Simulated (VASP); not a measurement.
**VASP inputs for CsGeBr₃ (strained database structure)**

INCAR

```
ENCUT = 520
IBRION = -1
LWAVE = .FALSE.
NSW = 0
EDIFF = 1E-7
PREC = Accurate
LCHARG = .FALSE.
GGA = PE
NELM = 120
SIGMA = 0.02
ISIF = 2
ISMEAR = -1
LREAL = .FALSE.
NBANDS = 30
LASPH = .TRUE.
```

KPOINTS

```
KPOINTS created by Atomic Simulation Environment
0
Gamma
4 4 4
0 0 0
```

KPOINTS_OPT

```
special points
8
Reciprocal
0.0000000000 0.0000000000 0.0000000000 1
0.5000000000 0.5000000000 -0.5000000000 1
0.5277031562 0.4999990393 -0.4722970082 1
0.4999980610 0.4722824389 0.4722988650 1
0.5000025859 -0.0000099621 -0.0000025859 1
0.4861499056 -0.0000168580 0.4861470204 1
0.5138506086 0.4861407391 0.0000009284 1
0.4999988978 0.4999926237 0.0000011022 1
```

POSCAR

```
Cs Ge Br
 1.0000000000000000
     4.1138627929000000   -3.9960367333000000    0.0084806939000000
     4.0800444832000000    3.9612126274000001    0.0084806939000000
    -0.2453364706000000    0.0010426800000000    5.7056268291999999
 Cs  Ge  Br
   1   1   3
Cartesian
  7.1820639949293232 -0.0300778564401607  3.4612269912025337
  2.9863564970027094 -0.0065331086090708  0.7492556307884897
  3.1263420460520206 -0.0114187443641387  3.2772089143279550
  5.3899076821549761  2.0683394242221014  0.5777883909873216
  5.4109515299745619 -2.1227161071768448  0.5841135792448239
```

VASP ran with the recommended PBE PAW datasets (44 valence electrons in the cell).

Task: Predict the results.

Result: gap between bands v and c 1.35 eV; least direct gap 1.35 eV; pressure 0.9 GPa; largest force 0.26 eV/Å.

Band v is the last that the valence electrons fill when counted band by band, and c is the next. Levels in eV from the top of v:

```csv
point,v−1,v,c,c+1
Γ,-2.16,-2.12,3.07,3.96
T,-1.81,0.00,1.35,1.56
H_2,-1.81,-0.03,1.38,1.59
H_0,-1.82,-0.04,1.37,1.58
L,-2.27,-1.56,2.30,4.48
S_0,-1.85,-0.78,1.84,2.04
S_2,-1.84,-0.74,1.84,2.04
F,-1.84,-0.74,1.83,2.03
```

Timing: the PBE single point behind this (5 atoms in its input) took 2.8 min (wall time) on one MPI rank of Intel Xeon Platinum 8488C. The command was `mpirun -np 1 vasp_std`. The host was shared with other jobs, which can slow a run.
